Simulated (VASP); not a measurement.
# Hf8H2CO17 in VASP: single point with PBE+D3(BJ)

Aim: the single point of Hf8H2CO17 with PBE+D3(BJ).

Everything below comes from runs of VASP 6.6.1. Logs are shortened: lines on timing, memory, paths and dates and some standing lists are left out, and cuts for length are marked.

## Step 1: The cell of the first run

The cell holds a slab with vacuum, 28 atoms: a = 7.174 Å, b = 5.073 Å, c = 23.381 Å, α = 90.00°, β = 90.00°, γ = 90.00°.

## Step 2: Single point, PBE+D3(BJ)

File INCAR:

```
SYSTEM = Hf8H2CO17
ALGO = Normal ; DIPOL = 0.5 0.5 0.489
EDIFF = 1E-6 ; ENCUT = 520
GGA = PE ; IDIPOL = 3
ISIF = 2 ; ISMEAR = 0
IVDW = 12 ; LASPH = .True.
LCHARG = .False. ; LDIPOL = .True.
LREAL = Auto ; LWAVE = .False.
NBANDS = 114 ; NELM = 60
PREC = Accurate ; SIGMA = 0.05
```

File KPOINTS:

```
k-points
0
Gamma
  2 3 1
  0 0 0
```

File POSCAR:

```
Hf8H2CO17
1.0
    7.1741418973      0.0000000000      0.0000000000
    0.0000000000      5.0728843847      0.0000000000
    0.0000000000      0.0000000000     23.3806064229
Hf O C H
8 17 1 2
Direct
    0.2500000000      0.5000000000      0.3421639223
    0.7500000000      0.5000000000      0.3421639223
    0.5000000000      0.0000000000      0.4188743139
    0.0000000000      0.0000000000      0.4188743139
    0.7489405661      0.4992728731      0.5032593222
    0.2510257304      0.4999739036      0.5033571622
    0.0007269157     -0.0075694148      0.5636137325
    0.4981471542      0.0049905191      0.5664782520
    0.5000000000      0.7500000000      0.3421639223
    0.0000000000      0.7500000000      0.3421639223
    0.5000000000      0.2500000000      0.3421639223
    0.0000000000      0.2500000000      0.3421639223
    0.7500000000      0.2500000000      0.4188743139
    0.2500000000      0.2500000000      0.4188743139
    0.7500000000      0.7500000000      0.4188743139
    0.2500000000      0.7500000000      0.4188743139
    0.0002749050      0.7478411927      0.4949245626
    0.5001009832      0.7515239990      0.4985180105
   -0.0009106869      0.2528444211      0.4976850811
    0.5002482112      0.2562279728      0.4965973082
    0.2539558708      0.2394924520      0.5754763484
    0.7440742314      0.2399288142      0.5763895542
    0.2404163510      0.7548943747      0.5744301087
    0.7604969937      0.7547258908      0.5743469273
    0.5025104930      0.8919310213      0.6648953228
    0.5554650541      0.6692902781      0.6776307442
    0.5410485919      0.6025321633      0.7225832511
    0.6200521920      0.5362029520      0.6456182775
```

Potentials or basis: VASP PAW PBE potentials, release 64 (Hf_pv, O, C, H).

Run with:

```
> cat potpaw_PBE.64/Hf_pv/POTCAR potpaw_PBE.64/O/POTCAR potpaw_PBE.64/C/POTCAR potpaw_PBE.64/H/POTCAR > POTCAR
> mpirun -np 1 vasp_std > vasp.out
```

OUTCAR:

```text
SYSTEM = Hf8H2CO17
   EDIFF = 1E-6
   ENCUT = 520
   GGA = PE
   ISIF = 2
   ISMEAR = 0
   IVDW = 12
   LASPH = .True.
   LREAL = Auto
   NELM = 60
   PREC = Accurate
 IVDW          = 12

 ion  position               nearest neighbor table
   1  0.250  0.500  0.342-   9 2.20  10 2.20  11 2.20  12 2.20  14 2.20  16 2.20   2 3.59   2 3.59
                             4 3.59   3 3.59   4 3.59   3 3.59   6 3.77
   2  0.750  0.500  0.342-   9 2.20  10 2.20  11 2.20  12 2.20  13 2.20  15 2.20   1 3.59   1 3.59
                             4 3.59   3 3.59   4 3.59   3 3.59   5 3.77
   3  0.500  0.000  0.419-  13 2.20  14 2.20  15 2.20  16 2.20   9 2.20  11 2.20  20 2.23  18 2.25
                             8 3.45   4 3.59   4 3.59   2 3.59   1 3.59   2 3.59   1 3.59   5 3.67
   4  0.000  0.000  0.419-  17 2.19  14 2.20  15 2.20  16 2.20  13 2.20  12 2.20  10 2.20  19 2.25
                             7 3.38   3 3.59   3 3.59   2 3.59   1 3.59   2 3.59   1 3.59   5 3.68
   5  0.749  0.499  0.503-  24 2.11  22 2.16  20 2.17  19 2.19  18 2.20  17 2.21  13 2.34  15 2.35
                             7 3.39   8 3.42   7 3.44   8 3.46   6 3.57   6 3.60   3 3.67   3 3.68
   6  0.251  0.500  0.503-  23 2.11  21 2.14  20 2.18  18 2.20  19 2.20  17 2.20  14 2.35  16 2.35
                             7 3.38   8 3.41   7 3.44   8 3.45   5 3.57   5 3.60   3 3.68   3 3.68
   7  0.001  0.992  0.564-  17 2.03  19 2.03  23 2.11  24 2.12  21 2.22  22 2.25   6 3.38   4 3.38
                             5 3.39   6 3.44   5 3.44   8 3.57   8 3.61
   8  0.498  0.005  0.566-  18 2.04  20 2.07  21 2.13  22 2.14  23 2.25  24 2.28  25 2.37   6 3.41
                             5 3.42   6 3.45   3 3.45   5 3.46   7 3.57   7 3.61
   9  0.500  0.750  0.342-   1 2.20   2 2.20   3 2.20
  10  0.000  0.750  0.342-   1 2.20   2 2.20   4 2.20
  11  0.500  0.250  0.342-   1 2.20   2 2.20   3 2.20
  12  0.000  0.250  0.342-   1 2.20   2 2.20   4 2.20
  13  0.750  0.250  0.419-   3 2.20   4 2.20   2 2.20   5 2.34
  14  0.250  0.250  0.419-   3 2.20   4 2.20   1 2.20   6 2.35
  15  0.750  0.750  0.419-   3 2.20   4 2.20   2 2.20   5 2.35
  16  0.250  0.750  0.419-   3 2.20   4 2.20   1 2.20   6 2.35
  17  0.000  0.748  0.495-   7 2.03   4 2.19   6 2.20   5 2.21
  18  0.500  0.752  0.499-   8 2.04   6 2.20   5 2.20   3 2.25
  19  0.999  0.253  0.498-   7 2.03   5 2.19   6 2.20   4 2.25
  20  0.500  0.256  0.497-   8 2.07   5 2.17   6 2.18   3 2.23
  21  0.254  0.239  0.575-   8 2.13   6 2.14   7 2.22
  22  0.744  0.240  0.576-   8 2.14   5 2.16   7 2.25
  23  0.240  0.755  0.574-   6 2.11   7 2.11   8 2.25
  24  0.760  0.755  0.574-   5 2.11   7 2.12   8 2.28
  25  0.503  0.892  0.665-  26 1.23   8 2.37
  26  0.555  0.669  0.678-  27 1.11  28 1.11  25 1.23
  27  0.541  0.603  0.723-  26 1.11
  28  0.620  0.536  0.646-  26 1.11

  LATTYP: Found a simple orthorhombic cell.
 ALAT       =     5.0728843847
 B/A-ratio  =     1.4142135624
 C/A-ratio  =     4.6089373717

  Lattice vectors:

 A1 = (   0.0000000000,  -5.0728843847,   0.0000000000)
 A2 = (   7.1741418973,   0.0000000000,   0.0000000000)
 A3 = (   0.0000000000,   0.0000000000,  23.3806064229)

Analysis of symmetry for initial positions (statically):
=====================================================================
 Subroutine PRICEL returns:
 Original cell was already a primitive cell.

 Routine SETGRP: Setting up the symmetry group for a
 simple orthorhombic supercell.

 Subroutine GETGRP returns: Found  1 space group operations
 (whereof  1 operations were pure point group operations)
 out of a pool of  8 trial point group operations.

The static configuration has the point symmetry C_1 .

Analysis of symmetry for dynamics (positions and initial velocities):
=====================================================================
 Subroutine PRICEL returns:
 Original cell was already a primitive cell.

 Routine SETGRP: Setting up the symmetry group for a
 simple orthorhombic supercell.

 Subroutine GETGRP returns: Found  1 space group operations
 (whereof  1 operations were pure point group operations)
 out of a pool of  8 trial point group operations.

The dynamic configuration has the point symmetry C_1 .

 Subroutine INISYM returns: Found  1 space group operations
 (whereof  1 operations are pure point group operations),
 and found     1 'primitive' translations

----------------------------------------------------------------------------------------

                                     Primitive cell

  volume of cell :     850.9043

[... 80 lines left out ...]
     0.069694746  0.000000000  0.000000000     0.500000000  0.000000000  0.000000000
     0.000000000  0.065708837  0.000000000     0.000000000  0.333333333  0.000000000
     0.000000000  0.000000000  0.042770490     0.000000000  0.000000000  1.000000000

  Length of vectors
     0.069694746  0.065708837  0.042770490

  Shift w.r.t. Gamma in fractional coordinates (k-lattice)
     0.000000000  0.000000000  0.000000000

 Subroutine IBZKPT returns following result:
 ===========================================

 Found      4 irreducible k-points:

 Following reciprocal coordinates:
            Coordinates               Weight
  0.000000  0.000000  0.000000      1.000000
  0.500000  0.000000  0.000000      1.000000
  0.000000  0.333333  0.000000      2.000000
  0.500000  0.333333  0.000000      2.000000
   k-points           NKPTS =      4   k-points in BZ     NKDIM =      4   number of bands    NBANDS=    114
   number of dos      NEDOS =    301   number of ions     NIONS =     28
   total plane-waves  NPLWV = 388800
   dimension x,y,z NGX =    54 NGY =   40 NGZ =  180
   dimension x,y,z NGXF=   108 NGYF=   80 NGZF=  360
   ions per type =               8  17   1   2
   NGX,Y,Z   is equivalent  to a cutoff of  12.51, 13.11, 12.80 a.u.
   NGXF,Y,Z  is equivalent  to a cutoff of  25.03, 26.22, 25.60 a.u.
 SYSTEM =  Hf8H2CO17
   PREC   = accura    normal or accurate (medium, high low for compatibility)
   ISTART =      0    job   : 0-new  1-cont  2-samecut
   ICHARG =      2    charge: 1-file 2-atom 10-const
   ISPIN  =      1    spin polarized calculation?
   LNONCOLLINEAR =      F non collinear calculations
   LSORBIT =      F    spin-orbit coupling
   LASPH  =      T    aspherical Exc in radial PAW
   ENCUT  =  520.0 eV  38.22 Ry    6.18 a.u.  13.34  9.43 43.47*2*pi/ulx,y,z
   NELM   =     60;   NELMIN=  2; NELMDL= -5     # of ELM steps
   EDIFF  = 0.1E-05   stopping-criterion for ELM
   LREAL  =      T    real-space projection
   EDIFFG = 0.1E-04   stopping-criterion for IOM
   NSW    =      0    number of steps for IOM
   IBRION =     -1    ionic relax: 0-MD 1-quasi-New 2-CG
   NFREE  =      0    steps in history (QN), initial steepest desc. (CG)
   ISIF   =      2    stress and relaxation
   ISYM   =      2    0-nonsym 1-usesym 2-fastsym
   POTIM  = 0.5000    time-step for ionic-motion
   TEBEG  =    0.0;   TEEND  =   0.0 temperature during run
   PSTRESS=    0.0 pullay stress
   NELECT =     188.0000    total number of electrons
   NUPDOWN=      -1.0000    fix difference up-down
   EMIN   =  10.00;   EMAX   =-10.00  energy-range for DOS
   EFERMI =   0.00;   METHOD = LEGACY
   ISMEAR =     0;   SIGMA  =   0.05  broadening in eV -4-tet -1-fermi 0-gaus
   EFERMI_NEDOS =   21; number of points for ismear=-14 and -15
   IALGO  =     38    algorithm
   IMIX   =      4    mixing-type and parameters
     AMIX     =   0.40;   BMIX     =  1.00
     AMIX_MAG =   1.60;   BMIX_MAG =  1.00
  volume/ion in A,a.u.               =      30.39       205.08
  Fermi-wavevector in a.u.,A,eV,Ry     =   0.989693  1.870249 13.326804  0.979492
  Thomas-Fermi vector in A             =   2.121310
   LORBIT       =      0    0 simple, 1 ext, 2 COOP (PROOUT), +10 PAW based schemes
   GGA     = PE    functional components
   LHFCALC =     F    Hartree Fock is set to
   AEXX    =    0.0000 exact exchange contribution
   IVDW    =    12    specifies the selected vdW correction
   LEPSILON=     F    determine dielectric tensor
   LRPA    =     F    only Hartree local field effects (RPA)
 non-spin polarized calculation
 Gauss-broadening in eV      SIGMA  =   0.05
  energy-cutoff  :      520.00
  volume of cell :      850.90
 maximum number of plane-waves:     23003
 NGX is ok and might be reduce to    54
   NGX = 27   NGY = 19   NGZ = 87

 dipolmoment           0.000000      0.000000      0.000015 electrons x Angstroem

 number of electron     187.9999975 magnetization

 dipolmoment           0.000000      0.000000     -0.127886 electrons x Angstroem

 Free energy of the ion-electron system (eV)
  ---------------------------------------------------
  ext. energy  EPLUGINS =         0.00000000
  ---------------------------------------------------
  free energy    TOTEN  =      -257.07341016 eV

  energy without entropy =     -257.07210292  energy(sigma->0) =     -257.07275654

 E-fermi :  -0.3914     XC(G=0):  -4.7018

 val. band max:       -0.4623565945   @ k =   0.0000   0.0000   0.0000
 cond. band min:      -0.3168544011   @ k =   0.5000   0.0000   0.0000
 fundamental gap:      0.1455021934
 Fermi energy:        -0.3914177483

 k-point     1 :       0.0000    0.0000    0.0000
  band No.  band energies     occupation
      1     -32.0724      2.00000
      2     -31.9676      2.00000
      3     -31.9652      2.00000
      4     -31.9525      2.00000
      5     -31.9373      2.00000
      6     -31.7654      2.00000
[... 425 lines left out ...]
    105       2.9496      0.00000
    106       3.0798      0.00000
 [bands above 106 left out]

------------------------ aborting loop because EDIFF is reached ----------------------------------------

 vacuum level on the upper side and lower side of the slab       (xc-potential included)        -0.317         0.305

 Edisp (eV)   -4.16996

 E8    (eV) :    -1.8357

  FORCE on cell =-STRESS in cart. coord.  units (eV):
  Direction    XX          YY          ZZ          XY          YZ          ZX
  --------------------------------------------------------------------------------------
  -------------------------------------------------------------------------------------
  Total     -37.44348    -2.47118   -14.02017    -0.09922    -0.07991     0.09736
  in kB     -70.50276    -4.65301   -26.39874    -0.18682    -0.15046     0.18332
  external pressure =      -33.85 kB  Pullay stress =        0.00 kB

 VOLUME and BASIS-vectors are now :
 -----------------------------------------------------------------------------
  energy-cutoff  :      520.00
  volume of cell :      850.90
      direct lattice vectors                 reciprocal lattice vectors
     7.174141897  0.000000000  0.000000000     0.139389493  0.000000000  0.000000000
     0.000000000  5.072884385  0.000000000     0.000000000  0.197126511  0.000000000
     0.000000000  0.000000000 23.380606423     0.000000000  0.000000000  0.042770490

 POSITION                                       TOTAL-FORCE (eV/Angst)
 -----------------------------------------------------------------------------------
      1.79354      2.53644      8.00000        -0.017644     -0.003423      4.760137
      5.38061      2.53644      8.00000         0.017582     -0.008703      4.753501
      3.58707      0.00000      9.79354        -0.005412      0.035266     -2.891505
      0.00000      0.00000      9.79354         0.004622      0.018595     -3.119291
      5.37301      2.53275     11.76651         0.004756      0.005982      0.006820
      1.80089      2.53631     11.76880        -0.002597      0.001313      0.031530
[... 20 lines left out ...]
      3.88156      3.05658     16.89443        -0.003896     -0.000888      0.017295
      4.44834      2.72010     15.09495         0.001075     -0.002186     -0.014319
 -----------------------------------------------------------------------------------
    total drift:                               -0.001717     -0.002382      0.028845

  FREE ENERGIE OF THE ION-ELECTRON SYSTEM (eV)
  ---------------------------------------------------
  free  energy   TOTEN  =      -261.2433750280 eV

  energy  without entropy=     -261.2420677846  energy(sigma->0) =     -261.24272141

 vacuum level on the upper side and lower side of the slab         2.417         3.053
```

Wall time 30 min (1 thread of AMD EPYC 7R43 (Zen 3), shared host); peak memory 0.87 GiB.

Results:

- Free energy: -261.2434 eV
- Largest force: 4.760 eV/Å
- Band gap on the k mesh: 0.15 eV (least direct gap 0.16 eV)
- Dispersion energy per atom: -0.149 eV

Forces in eV/Å, atoms in the order of the input:
```
Hf  -0.018 -0.003  4.760
Hf   0.018 -0.009  4.754
Hf  -0.005  0.035 -2.892
Hf   0.005  0.019 -3.119
Hf   0.005  0.006  0.007
Hf  -0.003  0.001  0.032
Hf   0.018 -0.020 -0.196
Hf  -0.036  0.022 -0.114
O    0.003 -1.015 -0.896
O   -0.003 -0.997 -0.854
O   -0.001  1.001 -0.852
O    0.000  1.061 -0.943
O    0.071  0.376  0.162
O   -0.086  0.367  0.194
O   -0.200 -0.432  0.187
O    0.208 -0.420  0.160
O    0.000  0.029  0.043
O    0.000  0.003  0.033
O   -0.003 -0.021  0.039
O    0.001 -0.016  0.053
O    0.017 -0.044 -0.130
O   -0.012 -0.040 -0.111
O   -0.004  0.045 -0.117
O    0.017  0.028 -0.118
O   -0.132  0.401 -0.190
C    0.143 -0.375  0.107
H   -0.004 -0.001  0.017
H    0.001 -0.002 -0.014
```

Caveat: the k points lie up to 0.44 Å⁻¹ apart; semilocal functionals underestimate gaps, and a narrow one can read as zero; spin-orbit coupling is left out, which moves the levels of the heavy elements.
